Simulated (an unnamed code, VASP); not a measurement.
# Cross-check of Cu2Se (Berzelianite) between VASP and the unnamed code

Wanted: the spread between two codes on one cell, functional and k mesh.

Main program and level: unnamed code; plane waves, with VASP 6.6.1 beside it; relaxation of cell and atoms at PBEsol.

The database entry behind the starting cell is an old determination (1945), so it need not match the best structure at ambient conditions.

## 1. The starting structure

The structure is cubic, space group F-43m (No. 216). The conventional cell has a = 5.698 Å, b = 5.698 Å, c = 5.698 Å, α = 90.00°, β = 90.00°, γ = 90.00°. Nearest to Se lie 10 Cu at 2.47 to 2.85 Å. Nearest to Cu lie 4 Cu at 2.47 Å and 6 Se at 2.85 Å. Nearest to Cu lie 4 Se at 2.47 Å and 4 Cu at 2.47 Å. Farther neighbours and most contacts between anions are not listed.

Coordinates:

```xyz
3
Lattice="0.0000 2.8490 2.8490 2.8490 0.0000 2.8490 2.8490 2.8490 0.0000" Properties=species:S:1:pos:R:3 pbc="T T T"
Se    0.0000    0.0000    0.0000
Cu    2.8490    2.8490    2.8490
Cu    4.2735    4.2735    4.2735
```

## 2. VASP: relaxation of cell and atoms, PBEsol

The relaxed volume is the usual yardstick between codes: its relative difference is about their pressure difference at one cell divided by the bulk modulus.

Lines of VASP's logs that name or quote its potential files are left out.

File INCAR:

```
SYSTEM = Cu2Se
PREC = Accurate
ENCUT = 520
EDIFF = 1E-07
NELM = 100
ISMEAR = 1
SIGMA = 0.15
LREAL = .FALSE.
ALGO = Normal
GGA = PS
NBANDS = 20
LASPH = .TRUE.
LORBIT = 11
LWAVE = .FALSE.
LCHARG = .FALSE.
KPAR = 4
IBRION = 2
NSW = 50
ISIF = 3
EDIFFG = -0.005
```

File POSCAR:

```
Cu2Se
1.0
    0.0000000000      2.8490258109      2.8490258109
    2.8490258109      0.0000000000      2.8490258109
    2.8490258109      2.8490258109      0.0000000000
Se Cu
1 2
Direct
    0.0000000000      0.0000000000      0.0000000000
    0.5000000000      0.5000000000      0.5000000000
    0.7500000000      0.7500000000      0.7500000000
```

File KPOINTS:

```
Automatic mesh
0
Gamma
14 14 14
0 0 0
```

The projector-augmented-wave data sets are Se and Cu (PBE family, release 64).

Command:

```bash
mpirun -np 4 vasp_std
```

Numbers of over 12 decimals in the logs are rounded to 6 here.

The program printed:

```text
[banner, memory and clock lines left out]
running    4 mpi-ranks, on    1 nodes
 distrk:  each k-point on    1 cores,    4 groups
 distr:  one band on    1 cores,    1 groups

 POSCAR found type information on POSCAR SeCu
 POSCAR found :  2 types and       3 ions
|                                                                             |
|               ----> ADVICE to this user running VASP <----                  |
|                                                                             |
|     You enforced a specific xc type in the INCAR file but a different       |
|     [... a line on the potential file left out ...]
|     I HOPE YOU KNOW WHAT YOU ARE DOING!                                     |
|                                                                             |

 LDA part: xc-table for (Slater+PW92), standard interpolation
 POSCAR, INCAR and KPOINTS ok, starting setup
 FFT: planning ... GRIDC
 FFT: planning ... GRID_SOFT
 FFT: planning ... GRID
 WAVECAR not read
 entering main loop
       N       E                     dE             d eps       ncg     rms          rms(c)
DAV:   1     0.183663095629E+03    0.18366E+03   -0.13015E+04  4184   0.204E+03
DAV:   2    -0.117760023011E+01   -0.18484E+03   -0.17751E+03  4168   0.332E+02
DAV:   3    -0.134653235096E+02   -0.12288E+02   -0.11760E+02  5228   0.107E+02
DAV:   4    -0.138087156268E+02   -0.34339E+00   -0.34200E+00  5312   0.170E+01
DAV:   5    -0.138148748154E+02   -0.61592E-02   -0.61585E-02  5160   0.195E+00    0.113E+01
DAV:   6    -0.135576277443E+02    0.25725E+00   -0.21364E+01  4736   0.139E+02    0.716E+00
DAV:   7    -0.123835073586E+02    0.11741E+01   -0.45644E+00  5552   0.780E+01    0.177E+00
DAV:   8    -0.123801112870E+02    0.33961E-02   -0.49191E-01  6316   0.176E+01    0.109E+00
DAV:   9    -0.123786222993E+02    0.14890E-02   -0.64255E-02  6656   0.111E+01    0.750E-01
DAV:  10    -0.123696214733E+02    0.90008E-02   -0.25662E-02  5796   0.658E+00    0.141E-01
DAV:  11    -0.123697252564E+02   -0.10378E-03   -0.32915E-03  6464   0.667E-01    0.387E-02
DAV:  12    -0.123697339893E+02   -0.87330E-05   -0.18622E-04  6988   0.452E-01    0.259E-02
DAV:  13    -0.123697313430E+02    0.26464E-05   -0.16295E-05  6504   0.116E-01    0.196E-02
DAV:  14    -0.123697268669E+02    0.44760E-05   -0.12597E-05  6512   0.110E-01    0.277E-03
DAV:  15    -0.123697272010E+02   -0.33401E-06   -0.28723E-06  6520   0.152E-02    0.146E-03
DAV:  16    -0.123697272603E+02   -0.59345E-07   -0.23582E-08  2916   0.400E-03
   1 F= -.12369727E+02 E0= -.12370058E+02  d E =-.123697E+02
 curvature:   0.00 expect dE= 0.000E+00 dE for cont linesearch  0.000E+00
 trial: gam= 0.00000 g(F)=  0.609E-45 g(S)=  0.316E-05 ort = 0.000E+00 (trialstep = 0.100E+01)
 search vector abs. value=  0.316E-05
 reached required accuracy - stopping structural energy minimisation
```

Hardware: 4 MPI ranks of Intel Xeon 6975P-C (Granite Rapids), shared host.

From OUTCAR (step 2):

```text
ion  position               nearest neighbor table
   1  0.000  0.000  0.000-   3 2.47   3 2.47   3 2.47   3 2.47
   2  0.500  0.500  0.500-   3 2.47   3 2.47   3 2.47   3 2.47
   3  0.750  0.750  0.750-   2 2.47   2 2.47   2 2.47   1 2.47   1 2.47   1 2.47   2 2.47   1 2.47

  LATTYP: Found a face centered cubic cell.
 ALAT       =     5.6980516218

 Subroutine GETGRP returns: Found 24 space group operations
 (whereof 24 operations were pure point group operations)

The static configuration has the point symmetry T_d .

 Found    104 irreducible k-points:

   k-points           NKPTS =    104   k-points in BZ     NKDIM =    104   number of bands    NBANDS=     20

   dimension x,y,z NGX =    30 NGY =   30 NGZ =   30
   dimension x,y,z NGXF=    60 NGYF=   60 NGZF=   60

   ENCUT  =  520.0 eV  38.22 Ry    6.18 a.u.   7.49  7.49  7.49*2*pi/ulx,y,z

   NELECT =      28.0000    total number of electrons

 k-points in reciprocal lattice and weights: Automatic mesh
   0.00000000  0.00000000  0.00000000       0.000
   0.07142857  0.00000000  0.00000000       0.003
   0.14285714  0.00000000  0.00000000       0.003
   0.21428571  0.00000000  0.00000000       0.003
   0.28571429  0.00000000  0.00000000       0.003
   0.35714286  0.00000000  0.00000000       0.003
   0.42857143  0.00000000  0.00000000       0.003
   0.50000000  0.00000000  0.00000000       0.001
   0.07142857  0.07142857  0.00000000       0.002
[...]
-0.28571429  0.42857143  0.21428571       0.009
  -0.28571429  0.50000000  0.21428571       0.004

 average (electrostatic) potential at core
       1 -52.7032       2 -64.1478       3 -65.0303

 E-fermi :   6.2532

 k-point     1 :       0.0000    0.0000    0.0000
  band No.  band energies     occupation
    ...
     11       4.4637      2.00000
     12       4.7367      2.00000
     13       6.0559      2.06867
     14       6.0559      2.06867
     15       6.0559      2.06867
     16      11.6304      0.00000
     17      11.6304      0.00000
     18      11.6304      0.00000
     19      14.7195      0.00000
     20      14.7277      0.00000

 k-point     2 :       0.0714    0.0000    0.0000
  band No.  band energies     occupation
    ...
     11       4.4620      2.00000
     12       4.7334      2.00000
     13       6.0581      2.06932
     14       6.0581      2.06932
     15       6.2530      1.00242
     16      11.3730      0.00000
     17      11.6222      0.00000
     18      11.6222      0.00000
     19      14.4538      0.00000
     20      14.4543      0.00000

 k-point     3 :       0.1429    0.0000    0.0000
  band No.  band energies     occupation
    ...
     10       4.4569      2.00000
     11       4.4569      2.00000
     12       4.7276      2.00000
     13       6.0638      2.07049
     14       6.0638      2.07049
     15       6.6728     -0.00056
     16      10.9311      0.00000
     17      11.5209      0.00000
     18      11.5209      0.00000
     19      14.1791      0.00000
    ...

  Total       -0.0080874     -0.0080874     -0.0080874      0.0000000      0.0000000      0.0000000
  in kB       -0.2801577     -0.2801577     -0.2801577      0.0000000      0.0000000      0.0000000
  external PRESSURE =      -0.2801577 kB  Pullay stress =       0.0000000 kB

  energy-cutoff  :      520.00
  volume of cell :       46.25
      direct lattice vectors                 reciprocal lattice vectors
     0.000000000  2.849025811  2.849025811    -0.175498586  0.175498586  0.175498586
     2.849025811  0.000000000  2.849025811     0.175498586 -0.175498586  0.175498586
     2.849025811  2.849025811  0.000000000     0.175498586  0.175498586 -0.175498586

 POSITION                                       TOTAL-FORCE (eV/Angst)
 -----------------------------------------------------------------------------------
      0.00000      0.00000      0.00000        -0.000000     -0.000000     -0.000000
      2.84903      2.84903      2.84903         0.000000      0.000000      0.000000
      4.27354      4.27354      4.27354         0.000000      0.000000      0.000000
 -----------------------------------------------------------------------------------
    total drift:                               -0.000001     -0.000001     -0.000001

  FREE ENERGIE OF THE ION-ELECTRON SYSTEM (eV)
  ---------------------------------------------------
  free  energy   TOTEN  =       -12.3697272603 eV

  energy  without entropy=      -12.3707202887  energy(sigma->0) =      -12.37005827

 reached required accuracy - stopping structural energy minimisation

 total charge
# of ion       s       p       d       tot
------------------------------------------
    1        1.460   2.266   0.071   3.797
    2        0.352   0.257   9.315   9.924
    3        0.423   0.420   9.227  10.070
--------------------------------------------------
tot          2.236   2.943  18.612  23.791

[... 3 further parts left out ...]
```

This run has no spin polarisation, although Cu can carry a moment.

## 3. The unnamed code: relaxation of cell and atoms, PBEsol

The unnamed code runs on its default PAW (the set named soft_2) files.

The same cell, functional, mesh and smearing now go to the unnamed code, which takes its cutoff from its data sets.

File input.yaml:

```yaml
crystal:
  lattice:
    - [0.0, 2.8490258109, 2.8490258109]
    - [2.8490258109, 0.0, 2.8490258109]
    - [2.8490258109, 2.8490258109, 0.0]
  atoms:
    - { symbol: Se, position: [0.0, 0.0, 0.0] }
    - { symbol: Cu, position: [0.5, 0.5, 0.5] }
    - { symbol: Cu, position: [0.75, 0.75, 0.75] }
hamiltonian:
  xc: pbesol
  pseudopotentials: { kind: paw }
kpoints:
  mp_grid: { grid: [14, 14, 14] }
scf:
  occupations: { method: methfessel_paxton, width: 0.15 }
relax:
  f_tol: 0.01
  max_steps: 60
  cell: { stress_tol: 0.05 }
output:
  forces: true
  stress: true
```

Command:

```bash
dft run input.yaml --threads 4 --pin off --max-ram 9216MiB --backend cpu --events-out ev --progress --plain --runs-dir out
```

The program printed:

```text
Engine: dft, aarch64-unknown-linux-gnu
Pseudopotentials: kind: paw
Pseudopotential: Se, paw, valence charge 16, recommended cutoff 420 eV (normal), Se.paw
Pseudopotential: Cu, paw, valence charge 19, recommended cutoff 420 eV (normal), Cu.paw
Functional definition: PBEsol
  exchange = pbesol_x
  correlation = pbesol_c
Crystal: 3 atoms, lattice volume = 46.251 Å³
Basis set: ecut = 420 eV, 893 PW (Γ), exchange–correlation on 54×54×54 points (8 copies of the dense FFT grid, shifted against one another)
Bands: 33, of which v1, the nominal top of the filled ones, is band 27 counted from 1 (26 counted from 0)
Symmetry: 24 space group operations
Space group: F-43m (ITA 216), of the structure as read, at distance tolerance 3.6e-5 Å
k-points: 104 of 2744 (time reversal used)
Non-local potential: Se, projectors of the file, l = 0: 2, l = 1: 2, l = 2: 3, l = 3: 1
Non-local potential: Cu, projectors of the file, l = 0: 3, l = 1: 2, l = 2: 3, l = 3: 1
PAW form: soft (Blöchl's): semilocal exchange-correlation on the pseudo side does not see the compensation charge
PAW frozen core: Se, regenerated for the run's functional, and the local potential with it (the file was generated under x = pbe(κ = 0.804, μ = 0.219515), c = pbe(β = 0.066725))
PAW frozen core: Cu, regenerated for the run's functional, and the local potential with it (the file was generated under x = pbe(κ = 0.804, μ = 0.219515), c = pbe(β = 0.066725))
PAW one-centre angular grid: Se, 590 points (default); XC on 64 Gauss nodes
PAW one-centre angular grid: Cu, 590 points (default); XC on 64 Gauss nodes
Initial density: superposition of atomic densities (neutral atoms: chi_scale 0, normalization atom), corrected by the library's trained network
Initial wavefunctions: pseudopotential atomic-orbital guess
Functional: x = pbesol(κ = 0.804, μ = 0.123457), c = pbesol(β = 0.046)
SCF iter   1: F=—  HF=-18601.620682 eV  |F-HF|=—  |Δ(HF+E_count)|=         —  Δρ=1.24e-2  dr2=4.28e-2  ethr=1.77e-3  ⟨swp⟩=4.9  Hψ=11876  notcnv=0  defer=3
preconditioner: auto → Kerker (q_TF=auto, 2.800 Å⁻¹)  [metal: Δε(μ)=0.015 eV  Ē_g=9.681 eV  σ=0.150 eV  W_gap=0.09  n_scr=14 (ndim 8)  ℏωp=28.9 eV  f_vac=0.060  D(μ)=0.49/eV (n_scr^D=0)]
SCF iter   2: F=—  HF=-18601.617126 eV  |F-HF|=—  |Δ(HF+E_count)|=   3.56e-3  S|Δr|=    0.00e0  Δρ=8.39e-3  dr2=2.09e-2  ethr=7.93e-5  ⟨swp⟩=2.0  Hψ=7546  notcnv=0  defer=136
SCF iter   3: F=—  HF=-18601.610887 eV  |F-HF|=—  |Δ(HF+E_count)|=   6.24e-3  S|Δr|=    0.00e0  Δρ=2.30e-3  dr2=3.12e-3  ethr=3.87e-5  ⟨swp⟩=2.0  Hψ=5931  notcnv=0  defer=136
SCF iter   4: F=—  HF=-18601.610308 eV  |F-HF|=—  |Δ(HF+E_count)|=   5.79e-4  S|Δr|=    0.00e0  Δρ=2.13e-3  dr2=1.12e-3  ethr=5.78e-6  ⟨swp⟩=2.0  Hψ=4137  notcnv=0  defer=136
SCF iter   5: F=—  HF=-18601.610024 eV  |F-HF|=—  |Δ(HF+E_count)|=   2.84e-4  S|Δr|=    0.00e0  Δρ=4.85e-4  dr2=1.15e-4  ethr=2.08e-6  ⟨swp⟩=2.0  Hψ=4409  notcnv=0  defer=136
SCF iter   6: F=—  HF=-18601.610019 eV  |F-HF|=—  |Δ(HF+E_count)|=   5.22e-6  S|Δr|=    0.00e0  Δρ=4.16e-4  dr2=4.98e-5  ethr=2.13e-7  ⟨swp⟩=2.2  Hψ=4716  notcnv=0  defer=136
SCF iter   7: F=—  HF=-18601.610015 eV  |F-HF|=—  |Δ(HF+E_count)|=   3.80e-6  S|Δr|=    0.00e0  Δρ=8.09e-5  dr2=2.95e-6  ethr=9.23e-8  ⟨swp⟩=2.2  Hψ=4292  notcnv=0  defer=136
SCF iter   8: F=—  HF=-18601.610017 eV  |F-HF|=—  |Δ(HF+E_count)|=   1.68e-6  S|Δr|=    0.00e0  Δρ=5.86e-5  dr2=1.70e-6  ethr=5.45e-9  ⟨swp⟩=2.2  Hψ=5126  notcnv=0  defer=136
SCF iter   9: F=—  HF=-18601.610017 eV  |F-HF|=—  |Δ(HF+E_count)|=   1.56e-7  S|Δr|=    0.00e0  Δρ=1.79e-5  dr2=1.33e-7  ethr=3.15e-9  ⟨swp⟩=2.0  Hψ=5115  notcnv=0  defer=136
SCF iter  10: F=-18601.610017 eV  HF=-18601.610017 eV  |F-HF|=1.60e-8  |Δ(HF+E_count)|=   2.95e-8  S|Δr|=    0.00e0  Δρ=9.21e-6  dr2=3.04e-8  ethr=1.85e-10  ⟨swp⟩=4.9  Hψ=11688  notcnv=0
SCF 1 converged in 10 iterations: F = -18601.610017 eV  dr2 = 3.04e-8
  greatest PAW one-centre occupation: 1.000 electrons in one spin orbital (limit 2), on the Cu atom at site 1 (counted from 0), in its partial waves of l = 0
relax step   1: F+E_penalty+E_count = -18601.61001728 eV  Δ(F+E_penalty+E_count) = +0.000e0 eV  max|allowed force component| = 1.411e-16 eV/Å  Δτ_max = 0.0000 Å  P = -0.356 GPa  Ω = 46.251 Å³  (10 SCF iters, dr2 threshold 1.00e-7 eV, accepted)
[...]
relax step   2: F+E_penalty+E_count = -18601.61021981 eV  Δ(F+E_penalty+E_count) = -2.025e-4 eV  max|allowed force component| = 1.040e-16 eV/Å  Δτ_max = 0.0000 Å  P = -0.125 GPa  Ω = 46.149 Å³  energy of the carried Pulay correction = +4.890e-5 eV  (5 SCF iters, dr2 threshold 3.00e-7 eV, accepted)
[...]
relax step   3: F+E_penalty+E_count = -18601.61026799 eV  Δ(F+E_penalty+E_count) = -4.818e-5 eV  max|allowed force component| = 5.898e-17 eV/Å  Δτ_max = 0.0000 Å  P = -0.000 GPa  Ω = 46.094 Å³  energy of the carried Pulay correction = +7.532e-5 eV  (6 SCF iters, dr2 threshold 3.90e-8 eV, accepted)
[...]
relax step   4: F+E_penalty+E_count = -18601.61019204 eV  Δ(F+E_penalty+E_count) = +7.595e-5 eV  max|allowed force component| = 4.814e-17 eV/Å  Δτ_max = 0.0000 Å  P = +0.001 GPa  Ω = 46.094 Å³  stress off target by 1.24e-3 GPa  SCF on the basis re-selected at this cell (its energy is not comparable with the rows above)  (8 SCF iters)
basis re-selected at this cell: Δ(F+E_penalty+E_count) = +7.595e-5 eV, ΔP = +0.001 GPa vs the last step (what re-selecting the basis moved, of the pressure what is left beyond the Pulay correction that the steps carried, after the strain that the cell walked since its last selection, with what the two solves' SCF thresholds leave and, on support functions, any second-order correction that the steps lacked; it is no m [...]
SCF converged after 8 iterations
Stability not checked: this state was not tested for a lower state beside it, because cold or Methfessel-Paxton smearing, or corrected tetrahedra, fill the levels in a way that the test cannot read (fill_not_monotonic; see scf.lower_state_search)
Free energy (F): -18601.610192 eV
Harris-Foulkes:  -18601.610192 eV  (|F-HF|=1.46e-11)
Internal energy: -18601.611160 eV  (E = F + TS)
E sigma→0 (E₀):  -18601.610434 eV
Entropy (-TS):   0.000968 eV (0.323 meV/atom)
Fermi energy:    13.483642 eV
--- Per-component energies (eV) ---
  E_band       = -1148.342830
  E_kinetic    = 720.719426
  E_local      = -11472.498463  (includes V_loc(G=0)·N_el)
  E_nonlocal   = 208.400788
  E_hartree    = 5215.417576
  E_xc         = -279.855321
  E_vxc        = -326.938340  (∫ρ·V_xc dr)
  E_paw        = -5135.645652  (= ΣΔE_a)
  E_vpaw       = -708.861110  (= ΣTr[D̂ρ^β])
  E_aug_tail   = -0.000191  (compensation charges beyond the density's cutoff)
  E_ewald      = -7859.570179
  E_core_change = 1.420855  (= ΣΔE_core)
  E_smearing   = 0.000968  (= −TS)
  E_closure    = 0.000000  (closes the sum)
  Σ components = -18601.610192   (vs F -18601.610192, Δ=0.00e0)
--- Forces (eV/Å), atoms counted from 1 ---
  atom   1  Se    -0.00000000    -0.00000000    -0.00000000
  atom   2  Cu     0.00000000    -0.00000000    -0.00000000
  atom   3  Cu     0.00000000     0.00000000     0.00000000
  max |Σ_I F_I| component: 3.82e-17 eV/Å
--- Stress (GPa, compression-positive) ---
        0.001241      -0.000000      -0.000000
        0.000000       0.001241       0.000000
       -0.000000       0.000000       0.001241
  P = ⅓ Tr σ = 0.0012 GPa (0.012 kbar)
--- Relaxed structure (3 steps of the walk, 3 accepted, 1 SCFs on fresh bases) ---
  F+E_penalty+E_count = -18601.61019204 eV   max|allowed force component| = 4.814e-17 eV/Å   (the final SCF, on the basis selected at the relaxed cell)
  cell:  # Å, volume = 46.0935 Å³
    - [0, 2.845793, 2.845793]
    - [2.845793, 0, 2.845793]
    - [2.845793, 2.845793, 0]
  atoms:
    - { symbol: Se, position: [0, 0, 0] }
    - { symbol: Cu, position: [0.5, 0.5, 0.5] }
    - { symbol: Cu, position: [0.75, 0.75, 0.75] }
```

The job ended after 14 s (4 threads of Arm Neoverse V1, shared host; peak memory 0.54 GiB; 55 s of CPU time).

## 4. Side by side

Known differences besides the PAW data sets themselves: both relaxations stop at a tolerance, which leaves soft axes loose, and VASP keeps its plane-wave basis; the data sets hold 54 valence electrons in the unnamed code (default PAW (the set named soft_2) files) and 28 in VASP; the cutoff is 420 eV in the unnamed code and 520 eV in VASP; the unnamed code makes its cores anew for this functional, VASP keeps those of its PBE data sets; the unnamed code adds a Pulay correction to the stress that steers its cell, VASP none. Total energies have different zeros and are not compared.

Compared:

```tsv
quantity	unnamed code	VASP	difference
volume (Å³)	46.09	46.25	-0.34 %
edge a after relaxation, in the typed setting (Å)	4.025	4.029	-0.11 %
```

The walks stopped with 0.00 GPa left in the unnamed code and -0.03 GPa in VASP; each walk ends within a tolerance, so the volume difference is uncertain by about these residues over the bulk modulus, most in soft cells.

## 5. Outcome

```yaml
difference_in_volume_relaxation_of_cell_and_atoms_pbesol: -0.34 %
```

The difference in volume is -0.34 % (relaxation of cell and atoms, PBEsol), within the 1.2 % picked in this series as the mark of a large difference, as far as the stopping tolerances let one tell. How closely two codes agree says nothing of how well the functional describes the real material.

[Lines on the potential files, build, host, timing and source positions are cut from VASP's logs without a mark.]

[Logs are printed without paths, hosts, clocks, repeated set-up lines and the standing remarks that a program may print on its own settings, such as how far it seeks lower states.]

[Hosts, paths, dates, database ids (printed as entryN), source tags and the programs' standing remarks are cut or masked in the printed files.]
